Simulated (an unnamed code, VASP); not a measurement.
# NiI2: VASP beside the unnamed code, part 2 of 2

Aim: how closely do two programs agree when they are given the same cell, functional and k mesh? The cell is taken from a series of VASP runs on this material, whose earlier steps may have relaxed, scaled or displaced it; both programs get it as it stands. Other levels of theory on this material are compared in a session of their own.

VASP 6.6.1 and the unnamed code.

So far: The starting structure; the unnamed code: band structure, PBE.

## Step 3: VASP: band structure, PBE

Level of this step: PBE, spin-polarised from an antiferromagnetic start; plane waves and PAW (I, Ni) (VASP).

The same cell, functional, mesh and smearing now go to VASP, with its own data sets and cutoff.

Lines of VASP's logs that name or quote its potential files are left out.

INCAR reads:

```
SYSTEM = NiI2
PREC = Accurate
ENCUT = 350
EDIFF = 1E-06
NELM = 100
ISMEAR = 0
SIGMA = 0.03
LREAL = .FALSE.
ALGO = Normal
GGA = PE
NBANDS = 43
ISPIN = 2
MAGMOM = 0 0 0 0 1 -1
LMAXMIX = 4
LORBIT = 11
LWAVE = .FALSE.
LCHARG = .FALSE.
KPAR = 8
LASPH = .TRUE.
```

POSCAR reads:

```
NiI2
1.0
    1.9640000463      1.1339159554      6.6028330000
   -1.9640000463      1.1339159554      6.6028330000
    0.0000000000     -4.5356638218     13.2056660000
I Ni
4 2
Direct
    0.7395384500      0.7395384500      0.3697692250
    0.7395384500      0.7395384500      0.8697692250
    0.2604615500      0.2604615500      0.1302307750
    0.2604615500      0.2604615500      0.6302307750
    0.0000000000      0.0000000000      0.0000000000
    0.0000000000      0.0000000000      0.5000000000
```

KPOINTS reads:

```
Automatic mesh
0
Gamma
6 6 4
0 0 0
```

KPOINTS_OPT reads:

```
Line mode
8
Line-mode
Reciprocal
  0.00000000   0.00000000   0.00000000 GAMMA
  0.50000000   0.50000000   0.00000000 Y

  0.50000000   0.50000000   0.00000000 Y
 -0.25562949  -0.25562949  -1.79543934 F

 -0.25562949  -0.25562949  -1.79543934 F
  0.50000000   0.50000000   0.50000000 L

  0.50000000   0.50000000   0.50000000 L
  0.73525411   0.26474589   0.50000000 I

  0.26474589  -0.26474589   0.50000000 I1
  0.00000000   0.00000000   0.50000000 Z

  0.00000000   0.00000000   0.50000000 Z
  1.25562949   1.25562949   2.79543934 F1

  0.50000000   0.50000000   0.00000000 Y
  0.65683607   0.34316393   0.00000000 X1

  0.34316393  -0.34316393   0.00000000 X
  0.00000000   0.00000000   0.00000000 GAMMA

  0.00000000   0.00000000   0.00000000 GAMMA
  0.50000000   0.00000000   0.00000000 N

  0.50000000   0.00000000   0.50000000 M
  0.00000000   0.00000000   0.00000000 GAMMA
```

The projector-augmented-wave data sets are I and Ni (PBE family, release 64).

The run is started by

```sh
> mpirun -np 8 vasp_std
```

Numbers of over 12 decimals in the logs are rounded to 6 here.

Log:

```text
[banner, memory and clock lines left out]
running    8 mpi-ranks, on    1 nodes
 distrk:  each k-point on    1 cores,    8 groups
 distr:  one band on    1 cores,    1 groups

 POSCAR found type information on POSCAR I Ni
 POSCAR found :  2 types and       6 ions
|                                                                             |
|           W    W    AA    RRRRR   N    N  II  N    N   GGGG   !!!           |
|           W    W   A  A   R    R  NN   N  II  NN   N  G    G  !!!           |
|           W    W  A    A  R    R  N N  N  II  N N  N  G       !!!           |
|           W WW W  AAAAAA  RRRRR   N  N N  II  N  N N  G  GGG   !            |
|           WW  WW  A    A  R   R   N   NN  II  N   NN  G    G                |
|           W    W  A    A  R    R  N    N  II  N    N   GGGG   !!!           |
|                                                                             |
|     For optimal performance we recommend to set                             |
|       NCORE = 2 up to number-of-cores-per-socket                            |
|     NCORE specifies how many cores store one orbital (NPAR=cpu/NCORE).      |
|     This setting can greatly improve the performance of VASP for DFT.       |
|     The default, NCORE=1 might be grossly inefficient on modern             |
|     multi-core architectures or massively parallel machines. Do your        |
|     Unfortunately you need to use the default for GW and RPA                |
|     calculations (for HF NCORE is supported but not extensively tested      |
|     yet).                                                                   |
|                                                                             |

 LDA part: xc-table for (Slater+PW92), standard interpolation
 POSCAR, INCAR and KPOINTS ok, starting setup
 FFT: planning ... GRIDC
 FFT: planning ... GRID_SOFT
 FFT: planning ... GRID
 WAVECAR not read
 entering main loop
       N       E                     dE             d eps       ncg     rms          rms(c)
DAV:   1     0.284399640566E+03    0.28440E+03   -0.14256E+04  8084   0.741E+02
DAV:   2     0.970084568532E+01   -0.27470E+03   -0.25214E+03  8884   0.199E+02
DAV:   3    -0.176901626236E+02   -0.27391E+02   -0.26564E+02  9934   0.726E+01
DAV:   4    -0.185721300240E+02   -0.88197E+00   -0.88014E+00 10282   0.139E+01
DAV:   5    -0.185937022163E+02   -0.21572E-01   -0.21570E-01 10631   0.228E+00    0.170E+01
DAV:   6    -0.204892013295E+02   -0.18955E+01   -0.18714E+01 10170   0.652E+01    0.256E+01
DAV:   7    -0.174995008219E+02    0.29897E+01   -0.69185E+00 10204   0.529E+01    0.676E+00
DAV:   8    -0.177334421944E+02   -0.23394E+00   -0.10526E+00 10465   0.730E+00    0.359E+00
DAV:   9    -0.176447519181E+02    0.88690E-01   -0.16952E-01  9685   0.823E+00    0.118E+00
DAV:  10    -0.176556589699E+02   -0.10907E-01   -0.32490E-02 11313   0.121E+00    0.653E-01
DAV:  11    -0.176561764520E+02   -0.51748E-03   -0.25028E-03 10543   0.866E-01    0.169E-01
DAV:  12    -0.176564420890E+02   -0.26564E-03   -0.86592E-04 11142   0.183E-01    0.722E-02
DAV:  13    -0.176565202154E+02   -0.78126E-04   -0.86524E-05  8780   0.548E-02    0.451E-02
DAV:  14    -0.176565258184E+02   -0.56030E-05   -0.11168E-05 10797   0.370E-02    0.205E-02
DAV:  15    -0.176565298254E+02   -0.40070E-05   -0.59019E-06  9902   0.169E-02    0.728E-03
DAV:  16    -0.176565310559E+02   -0.12305E-05   -0.14776E-06  7772   0.629E-03    0.274E-03
DAV:  17    -0.176565313744E+02   -0.31849E-06   -0.27204E-07  6420   0.256E-03
   1 F= -.17656531E+02 E0= -.17656531E+02  d E =-.107115E-08  mag=    -0.0000
 Start KPOINTS_OPT (optional k-point list driver)
k-point batch [1-47\80]
       N       E                     dE             ncg
DAV:   1     0.157073610580E+05   -0.81977E+04     8084
DAV:   2     0.283019115464E+04   -0.12877E+05     8796
DAV:   3     0.150265549000E+04   -0.13275E+04     9872
DAV:   4     0.146044673581E+04   -0.42209E+02    10285
DAV:   5     0.145940469616E+04   -0.10420E+01    10984
DAV:   6     0.145938295776E+04   -0.21738E-01    10462
DAV:   7     0.145938182457E+04   -0.11332E-02    11862
DAV:   8     0.145938182130E+04   -0.32692E-05     7726
DAV:   9     0.145938182103E+04   -0.27676E-06     6612
k-point batch [48-80\80]
       N       E                     dE             ncg
DAV:   1     0.192654102024E+05   -0.10300E+05     5676
DAV:   2     0.103329811248E+05   -0.89324E+04     6297
DAV:   3     0.942957688877E+04   -0.90340E+03     6933
DAV:   4     0.940128526766E+04   -0.28292E+02     7093
DAV:   5     0.940050907110E+04   -0.77620E+00     7683
DAV:   6     0.940049353714E+04   -0.15534E-01     7246
DAV:   7     0.940049282583E+04   -0.71131E-03     8224
DAV:   8     0.940049282363E+04   -0.21948E-05     5240
DAV:   9     0.940049282343E+04   -0.20153E-06     4563
```

From OUTCAR (step 3):

```text
ion  position               nearest neighbor table
   1  0.740  0.740  0.370-   6 2.69   6 2.69   5 2.69
   2  0.740  0.740  0.870-   5 2.69   5 2.69   6 2.69
   3  0.260  0.260  0.130-   5 2.69   5 2.69   6 2.69
   4  0.260  0.260  0.630-   6 2.69   6 2.69   5 2.69
   5  0.000  0.000  0.000-   2 2.69   2 2.69   3 2.69   3 2.69   1 2.69   4 2.69
   6  0.000  0.000  0.500-   1 2.69   1 2.69   4 2.69   4 2.69   2 2.69   3 2.69

  LATTYP: Found a base centered monoclinic cell.
 ALAT       =    13.3989804119
 B/A-ratio  =     0.2931566412
 C/A-ratio  =     0.5077621971
 COS(beta)  =    -0.1692540657

 Subroutine GETGRP returns: Found  4 space group operations
 (whereof  4 operations were pure point group operations)

The static configuration has the point symmetry C_2h.

 Found     47 irreducible k-points:

   k-points           NKPTS =     47   k-points in BZ     NKDIM =     47   number of bands    NBANDS=     43

   dimension x,y,z NGX =    48 NGY =   48 NGZ =   90
   dimension x,y,z NGXF=    96 NGYF=   96 NGZF=  180

   ENCUT  =  350.0 eV  25.72 Ry    5.07 a.u.  10.65 10.65 21.30*2*pi/ulx,y,z

   NELECT =      48.0000    total number of electrons

 k-points in reciprocal lattice and weights: Automatic mesh
   0.00000000  0.00000000  0.00000000       0.007
   0.16666667 -0.00000000 -0.00000000       0.028
   0.33333333  0.00000000  0.00000000       0.028
   0.50000000 -0.00000000  0.00000000       0.014
   0.16666667  0.16666667  0.00000000       0.014
   0.33333333  0.16666667  0.00000000       0.028
   0.50000000  0.16666667 -0.00000000       0.028
  -0.33333333  0.16666667 -0.00000000       0.028
  -0.16666667  0.16666667  0.00000000       0.014
[...]
-0.33333333  0.33333333  0.50000000       0.014
   0.50000000  0.50000000  0.50000000       0.007

 average (electrostatic) potential at core
       1 -91.2576       2 -91.2576       3 -91.2576       4 -91.2576       5 -86.7312
       6 -86.7312

 E-fermi :   5.0050

 spin component 1
 k-point     1 :       0.0000    0.0000    0.0000
  band No.  band energies     occupation
    ...
     20       3.9682      1.00000
     21       3.9763      1.00000
     22       4.1124      1.00000
     23       4.4634      1.00000
     24       4.7619      1.00000
     25       5.6305      0.00000
     26       5.7140      0.00000
     27       8.1392      0.00000
     28       8.6361      0.00000
     29       9.0317      0.00000
    ...

 k-point     2 :       0.1667   -0.0000   -0.0000
  band No.  band energies     occupation
    ...
     20       3.6688      1.00000
     21       3.8720      1.00000
     22       3.9220      1.00000
     23       4.2373      1.00000
     24       4.5024      1.00000
     25       5.2142      0.00000
     26       5.5869      0.00000
     27       8.9674      0.00000
     28       9.3315      0.00000
     29       9.8915      0.00000
    ...

 k-point     3 :       0.3333    0.0000    0.0000
  band No.  band energies     occupation
    ...
     20       3.2911      1.00000
     21       3.6053      1.00000
     22       3.6692      1.00000
     23       4.2760      1.00000
     24       4.6052      1.00000
     25       5.2686      0.00000
     26       5.6153      0.00000
     27       8.3550      0.00000
     28       8.4941      0.00000
     29      10.2577      0.00000
    ...

 k-point     4 :       0.5000   -0.0000    0.0000
  band No.  band energies     occupation
    ...
     20       3.2066      1.00000
     21       3.3753      1.00000
     22       3.5257      1.00000
     23       4.4671      1.00000
     24       4.7094      1.00000
     25       5.5919      0.00000
     26       5.6816      0.00000
     27       7.4192      0.00000
     28       8.1554      0.00000
     29       9.5379      0.00000
    ...

 k-point     5 :       0.1667    0.1667    0.0000
  band No.  band energies     occupation
    ...
     20       3.6991      1.00000
     21       3.8432      1.00000
     22       3.8530      1.00000
     23       4.2027      1.00000
     24       4.7140      1.00000
     25       5.2445      0.00000
     26       5.6904      0.00000
     27       8.4191      0.00000
     28       9.2674      0.00000
     29       9.8400      0.00000
    ...

 k-point     6 :       0.3333    0.1667    0.0000
  band No.  band energies     occupation
    ...
     20       3.6074      1.00000
     21       3.7076      1.00000
     22       3.8159      1.00000
     23       4.2342      1.00000
     24       4.3647      1.00000
     25       5.3042      0.00000
     26       5.4205      0.00000
     27       9.2167      0.00000
     28       9.3560      0.00000
     29      10.3005      0.00000
    ...

  Total        2.3652421      2.1569467      3.4479910      0.0000000     -0.0289563      0.0000000
  in kB       21.4759440     19.5846617     31.3070961      0.0000000     -0.2629181      0.0000000
  external PRESSURE =      24.1225673 kB  Pullay stress =       0.0000000 kB

  energy-cutoff  :      350.00
  volume of cell :      176.45
      direct lattice vectors                 reciprocal lattice vectors
     1.964000046  1.133915955  6.602833000     0.254582479  0.146983263  0.050483381
    -1.964000046  1.133915955  6.602833000    -0.254582479  0.146983263  0.050483381
     0.000000000 -4.535663822 13.205666000     0.000000000 -0.146983263  0.025241690

 POSITION                                       TOTAL-FORCE (eV/Angst)
 -----------------------------------------------------------------------------------
      0.00000     -0.00000     14.64915         0.000000      0.000417      0.540801
      0.00000     -2.26783     21.25198         0.000000      0.000417      0.540801
      0.00000     -0.00000      5.15935         0.000000     -0.000417     -0.540801
      0.00000     -2.26783     11.76219         0.000000     -0.000417     -0.540801
      0.00000      0.00000      0.00000         0.000000      0.000000      0.000000
      0.00000     -2.26783      6.60283         0.000000      0.000000      0.000000
 -----------------------------------------------------------------------------------
    total drift:                               -0.000000     -0.000000     -0.000000

  FREE ENERGIE OF THE ION-ELECTRON SYSTEM (eV)
  ---------------------------------------------------
  free  energy   TOTEN  =       -17.6565313744 eV

  energy  without entropy=      -17.6565313733  energy(sigma->0) =      -17.65653137

 total charge
# of ion       s       p       d       tot
------------------------------------------
    1        1.516   2.745   0.036   4.297
    2        1.516   2.745   0.036   4.297
    3        1.516   2.745   0.036   4.297
    4        1.516   2.745   0.036   4.297
    5        0.353   0.359   8.281   8.993
    6        0.353   0.359   8.281   8.993
--------------------------------------------------
tot          6.771  11.698  16.706  35.175

 magnetization (x)
# of ion       s       p       d       tot
------------------------------------------
    1       -0.005  -0.078  -0.001  -0.084
    2        0.005   0.078   0.001   0.084
    3        0.005   0.078   0.001   0.084
    4       -0.005  -0.078  -0.001  -0.084
    5        0.002  -0.000   1.175   1.177
    6       -0.002   0.000  -1.175  -1.177
--------------------------------------------------
tot          0.000   0.000   0.000   0.000

[... 1 further part left out ...]
```

The run ends at a pressure of 2.41 GPa, with forces up to 0.54 eV/Å.

## Step 4: Comparison

Known differences besides the potentials themselves: the data sets hold 104 valence electrons in the unnamed code (default PAW (the set named soft_2) files) and 48 in VASP; the cutoff is 420 eV in the unnamed code and 350 eV in VASP; site moments are counted in spheres of each program's own size. Total energies have different zeros and are not compared.

Compared:

```
          quantity  unnamed  VASP  difference
    pressure (GPa)    2.52   2.41       +0.11
moment on Ni5 (μB)    1.20   1.18       +0.03
moment on Ni6 (μB)   -1.20  -1.18       -0.03
 moment on I1 (μB)   -0.07  -0.08       +0.01
 moment on I2 (μB)    0.07   0.08       -0.01
 moment on I3 (μB)    0.07   0.08       -0.01
 moment on I4 (μB)   -0.07  -0.08       +0.01
```

Forces (eV/Å; atoms numbered as in POSCAR):

```csv
atom,"unnamed code x, y, z","VASP x, y, z"
I1,"0.000, 0.000, 0.545","0.000, 0.000, 0.541"
I2,"0.000, 0.000, 0.545","0.000, 0.000, 0.541"
I3,"0.000, 0.000, -0.545","0.000, 0.000, -0.541"
I4,"0.000, 0.000, -0.545","0.000, 0.000, -0.541"
Ni5,"0.000, 0.000, 0.000","0.000, 0.000, 0.000"
Ni6,"0.000, 0.000, 0.000","0.000, 0.000, 0.000"
```

The forces differ by 1.8 meV/Å r.m.s., which is 0.7 % of the r.m.s. force of 0.25 eV/Å (both taken over all components). The unnamed code's pressure holds a Pulay correction of 0.03 GPa; VASP's holds none.

## Step 5: What came out

```yaml
difference_in_moment_on_ni5_band_structure_pbe: 0.027 μB
```

What this shows: The difference in moment on Ni5 is 0.027 μB (band structure, PBE). 3 further runs of this series are not shown here. Such differences can come from data sets, numerical settings and the points named under the comparisons, not from the functional's error against experiment.

[Lines on the potential files, build, host, timing and source positions are cut from VASP's logs without a mark.]

[Logs are printed without paths, hosts, clocks, repeated set-up lines and the standing remarks that a program may print on its own settings, such as how far it seeks lower states.]

[Hosts, paths, dates, database ids (printed as entryN), source tags and the programs' standing remarks are cut or masked in the printed files.]
